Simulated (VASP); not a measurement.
# CaGe2Au2 (I4/mmm) in VASP: single point with r2SCAN

Aim: the single point of CaGe2Au2 with r2SCAN.

Program: VASP 6.6.1. These are calculated values, not measurements. Logs are shortened: lines on timing, memory, paths and dates and some standing lists are left out, and cuts for length are marked.

## 1. The cell of the first run

The structure is tetragonal, space group I4/mmm (No. 139). Conventional cell: a = 4.450 Å, b = 4.450 Å, c = 10.322 Å, α = 90.00°, β = 90.00°, γ = 90.00°. Ca (site symmetry 4/mmm) has 10 Ge at 3.37 to 3.95 Å and 8 Au at 3.41 Å and 4 Ca at 4.45 Å within 4.5 Å. Within 3.2 Å of Ge (site symmetry 4mm) lie 1 Ge at 2.43 Å and 4 Au at 2.61 Å. Within 3.5 Å of Au (site symmetry -4m2) lie 4 Ge at 2.61 Å and 4 Au at 3.15 Å and 4 Ca at 3.41 Å.

## 2. Single point, r2SCAN

Contents of POSCAR:

```
CaGe2Au2
1.0
   -2.2247518970      2.2247518970      5.1612190212
    2.2247518970     -2.2247518970      5.1612190212
    2.2247518970      2.2247518970     -5.1612190212
Ca Ge Au
1 2 2
Direct
    0.0000000000      0.0000000000      0.0000000000
    0.3822001118      0.3822001118      0.0000000000
    0.6177998882      0.6177998882      0.0000000000
    0.7500000000      0.2500000000      0.5000000000
    0.2500000000      0.7500000000      0.5000000000
```

Contents of INCAR.step1:

```
  PREC = Accurate
  ENCUT = 520
  ISMEAR = -1
  SIGMA = 0.1
  LREAL = F
  LASPH = T
  NELM = 80
  NBANDS = 38
  GGA = PE
  ALGO = Normal
  EDIFF = 1E-4
  LWAVE = T
  LCHARG = F
```

Contents of INCAR.step2:

```
  PREC = Accurate
  ENCUT = 520
  EDIFF = 1E-7
  ISMEAR = -1
  SIGMA = 0.1
  LREAL = F
  LASPH = T
  NELM = 80
  ALGO = Normal
  ISIF = 2
  LWAVE = F
  LCHARG = F
  METAGGA = R2SCAN
  LMIXTAU = T
  NBANDS = 38
  ISTART = 1
```

Contents of KPOINTS:

```
Automatic mesh
0
Gamma
  8 8 8
```

Potentials or basis: VASP PAW PBE potentials, release 64 (Ca_sv, Ge_d, Au).

The run is started by

```
$ cat potpaw_PBE.64/Ca_sv/POTCAR potpaw_PBE.64/Ge_d/POTCAR potpaw_PBE.64/Au/POTCAR > POTCAR
$ cp INCAR.step1 INCAR
$ mpirun -np 1 vasp_std > vasp.out
$ cp INCAR.step2 INCAR
$ mpirun -np 1 vasp_std > vasp.out
```

OUTCAR:

```text
PREC = Accurate
   ENCUT = 520
   EDIFF = 1E-7
   ISMEAR = -1
   LREAL = F
   LASPH = T
   NELM = 80
   ISIF = 2
   METAGGA = R2SCAN
   ISTART = 1

 ion  position               nearest neighbor table
   1  0.000  0.000  0.000-
   2  0.382  0.382  0.000-   3 2.43   4 2.61   5 2.61   5 2.61   4 2.61
   3  0.618  0.618  0.000-   2 2.43   4 2.61   5 2.61   4 2.61   5 2.61
   4  0.750  0.250  0.500-   2 2.61   3 2.61   2 2.61   3 2.61   5 3.15   5 3.15   5 3.15   5 3.15

   5  0.250  0.750  0.500-   2 2.61   3 2.61   2 2.61   3 2.61   4 3.15   4 3.15   4 3.15   4 3.15

  LATTYP: Found a body centered tetragonal cell.
 ALAT       =     4.4495037940
 C/A-ratio  =     2.3199076842

  Lattice vectors:

 A1 = (  -2.2247518970,   2.2247518970,   5.1612190212)
 A2 = (   2.2247518970,  -2.2247518970,   5.1612190212)
 A3 = (   2.2247518970,   2.2247518970,  -5.1612190212)

Analysis of symmetry for initial positions (statically):
=====================================================================
 Subroutine PRICEL returns:
 Original cell was already a primitive cell.

 Routine SETGRP: Setting up the symmetry group for a
 body centered tetragonal supercell.

 Subroutine GETGRP returns: Found 16 space group operations
 (whereof 16 operations were pure point group operations)
 out of a pool of 16 trial point group operations.

The static configuration has the point symmetry D_4h.

Analysis of symmetry for dynamics (positions and initial velocities):
=====================================================================
 Subroutine PRICEL returns:
 Original cell was already a primitive cell.

 Routine SETGRP: Setting up the symmetry group for a
 body centered tetragonal supercell.

 Subroutine GETGRP returns: Found 16 space group operations
 (whereof 16 operations were pure point group operations)
 out of a pool of 16 trial point group operations.

The dynamic configuration has the point symmetry D_4h.

 Subroutine INISYM returns: Found 16 space group operations
 (whereof 16 operations are pure point group operations),
 and found     1 'primitive' translations

----------------------------------------------------------------------------------------

                                     Primitive cell

  volume of cell :     102.1822

  direct lattice vectors                    reciprocal lattice vectors
    -2.224751897  2.224751897  5.161219021     0.000000000  0.224744162  0.096876338
     2.224751897 -2.224751897  5.161219021     0.224744162  0.000000000  0.096876338
[... 89 lines left out ...]
   ENCUT  =  520.0 eV  38.22 Ry    6.18 a.u.  11.24 11.24 11.24*2*pi/ulx,y,z
   NELM   =     80;   NELMIN=  2; NELMDL=  0     # of ELM steps
   EDIFF  = 0.1E-06   stopping-criterion for ELM
   LREAL  =      F    real-space projection
   EDIFFG = 0.1E-05   stopping-criterion for IOM
   NSW    =      0    number of steps for IOM
   IBRION =     -1    ionic relax: 0-MD 1-quasi-New 2-CG
   NFREE  =      0    steps in history (QN), initial steepest desc. (CG)
   ISIF   =      2    stress and relaxation
   ISYM   =      2    0-nonsym 1-usesym 2-fastsym
   POTIM  = 0.5000    time-step for ionic-motion
   TEBEG  =    0.0;   TEEND  =   0.0 temperature during run
   PSTRESS=    0.0 pullay stress
   NELECT =      60.0000    total number of electrons
   NUPDOWN=      -1.0000    fix difference up-down
   EMIN   =  10.00;   EMAX   =-10.00  energy-range for DOS
   EFERMI =   0.00;   METHOD = LEGACY
   ISMEAR =    -1;   SIGMA  =   0.10  broadening in eV -4-tet -1-fermi 0-gaus
   EFERMI_NEDOS =   21; number of points for ismear=-14 and -15
   IALGO  =     38    algorithm
   IMIX   =      4    mixing-type and parameters
     AMIX     =   0.40;   BMIX     =  1.00
     AMIX_MAG =   1.60;   BMIX_MAG =  1.00
  volume/ion in A,a.u.               =      20.44       137.91
  Fermi-wavevector in a.u.,A,eV,Ry     =   1.370882  2.590591 25.569669  1.879318
  Thomas-Fermi vector in A             =   2.496629
   LORBIT       =      0    0 simple, 1 ext, 2 COOP (PROOUT), +10 PAW based schemes
   METAGGA = R2SCAN    functional components
   LHFCALC =     F    Hartree Fock is set to
   AEXX    =    0.0000 exact exchange contribution
   IVDW    =     0    specifies the selected vdW correction
   LEPSILON=     F    determine dielectric tensor
   LRPA    =     F    only Hartree local field effects (RPA)
 non-spin polarized calculation
  energy-cutoff  :      520.00
  volume of cell :      102.18
 maximum number of plane-waves:      2796
 NGX is ok and might be reduce to    48
   NGX = 23   NGY = 23   NGZ = 23

 number of electron      59.9999998 magnetization

 Free energy of the ion-electron system (eV)
  ---------------------------------------------------
  ext. energy  EPLUGINS =         0.00000000
  ---------------------------------------------------
  free energy    TOTEN  =      -138.30448623 eV

  energy without entropy =     -138.25711668  energy(sigma->0) =     -138.28080145

 E-fermi :   6.6425     XC(G=0): -11.8202

 val. band max:        6.6001527097   @ k =   0.1250   0.0000  -0.0000
 cond. band min:       6.6639313902   @ k =  -0.2500   0.1250   0.0000
 fundamental gap:      0.0637786805
 Fermi energy:         6.6425238128

 k-point     1 :       0.0000    0.0000    0.0000
  band No.  band energies     occupation
      1     -36.6106      2.00000
      2     -18.8945      2.00000
      3     -18.8023      2.00000
      4     -18.8023      2.00000
      5     -18.7377      2.00000
      6     -18.7271      2.00000
[... 973 lines left out ...]
     37      11.5304      0.00000
     38      12.1901      0.00000

 [... further k-points ...]
[... 5 lines left out ...]
  --------------------------------------------------------------------------------------
  -------------------------------------------------------------------------------------
  Total        0.0224426      0.0224426      0.0791824      0.0000000      0.0000000      0.0000000
  in kB        0.3518903      0.3518903      1.2415487      0.0000000      0.0000000      0.0000000
  external PRESSURE =       0.6484431 kB  Pullay stress =       0.0000000 kB

 VOLUME and BASIS-vectors are now :
 -----------------------------------------------------------------------------
  energy-cutoff  :      520.00
  volume of cell :      102.18
      direct lattice vectors                 reciprocal lattice vectors
    -2.224751897  2.224751897  5.161219021     0.000000000  0.224744162  0.096876338
     2.224751897 -2.224751897  5.161219021     0.224744162  0.000000000  0.096876338
     2.224751897  2.224751897 -5.161219021     0.224744162  0.224744162  0.000000000

 POSITION                                       TOTAL-FORCE (eV/Angst)
 -----------------------------------------------------------------------------------
      0.00000      0.00000      0.00000         0.000000      0.000000     -0.000000
      0.00000      0.00000      3.94524         0.000000      0.000000     -0.021701
      0.00000      0.00000      6.37720        -0.000000     -0.000000      0.021701
      0.00000      2.22475      2.58061         0.000000      0.000000     -0.000000
      2.22475      0.00000      2.58061         0.000000      0.000000     -0.000000
 -----------------------------------------------------------------------------------
    total drift:                                0.000000     -0.000000      0.000000

  FREE ENERGIE OF THE ION-ELECTRON SYSTEM (eV)
  ---------------------------------------------------
  free  energy   TOTEN  =      -138.3044862337 eV

  energy  without entropy=     -138.2571166754  energy(sigma->0) =     -138.28080145
```

OUTCAR.step1:

```text
PREC = Accurate
   ENCUT = 520
   ISMEAR = -1
   LREAL = F
   LASPH = T
[... 1217 lines left out ...]
      0.00000      0.00000      3.94524         0.000000      0.000000     -0.008733
      0.00000      0.00000      6.37720        -0.000000     -0.000000      0.008733
      0.00000      2.22475      2.58061        -0.000000     -0.000000      0.000000
      2.22475      0.00000      2.58061        -0.000000     -0.000000     -0.000000
 -----------------------------------------------------------------------------------
    total drift:                                0.000000     -0.000000      0.000000

  FREE ENERGIE OF THE ION-ELECTRON SYSTEM (eV)
  ---------------------------------------------------
  free  energy   TOTEN  =       -19.6187041014 eV

  energy  without entropy=      -19.5686690516  energy(sigma->0) =      -19.59368658
```

OSZICAR.step1:

```text
N       E                     dE             d eps       ncg     rms          rms(c)
DAV:   1     0.639134933095E+03    0.63913E+03   -0.28869E+04  5670   0.340E+03
DAV:   2     0.765645132314E+02   -0.56257E+03   -0.54038E+03  4508   0.917E+02
DAV:   3    -0.150329784023E+02   -0.91597E+02   -0.89205E+02  4980   0.194E+02
DAV:   4    -0.212722084597E+02   -0.62392E+01   -0.61752E+01  6230   0.575E+01
DAV:   5    -0.214916946206E+02   -0.21949E+00   -0.21918E+00  6652   0.960E+00    0.120E+01
DAV:   6    -0.196998673354E+02    0.17918E+01   -0.10625E+01  5408   0.177E+01    0.941E+00
DAV:   7    -0.196514117441E+02    0.48456E-01   -0.84870E-01  5094   0.543E+00    0.482E+00
DAV:   8    -0.196236109362E+02    0.27801E-01   -0.11657E-01  6228   0.310E+00    0.639E-01
DAV:   9    -0.196186583796E+02    0.49526E-02   -0.22899E-02  6432   0.123E+00    0.181E-01
DAV:  10    -0.196186564930E+02    0.18866E-05   -0.22228E-03  6294   0.391E-01    0.833E-02
DAV:  11    -0.196187041014E+02   -0.47608E-04   -0.15567E-04  3908   0.846E-02
   1 F= -.19618704E+02 E0= -.19593687E+02  d E =-.500350E-01
```

Wall time 18 min (1 thread of Intel Xeon Platinum 8488C (Sapphire Rapids), shared host); peak memory 0.5 GiB.

Results:

- Free energy: -138.3045 eV
- Pressure: 0.1 GPa
- Largest force: 0.022 eV/Å
- Band gap on the k mesh: zero (bands 30 and 31 overlap by 3.18 eV)

Forces on the atoms (eV/Å):
```
Ca   0.000  0.000  0.000
Ge   0.000  0.000 -0.022
Ge   0.000  0.000  0.022
Au   0.000  0.000  0.000
Au   0.000  0.000  0.000
```

Caveat: the PAW data sets were made with another functional, which shifts forces and pressure a little; spin-orbit coupling is left out, which moves the levels of the heavy elements.

The gap in the log of VASP goes by the Fermi energy; the results here count the filled bands.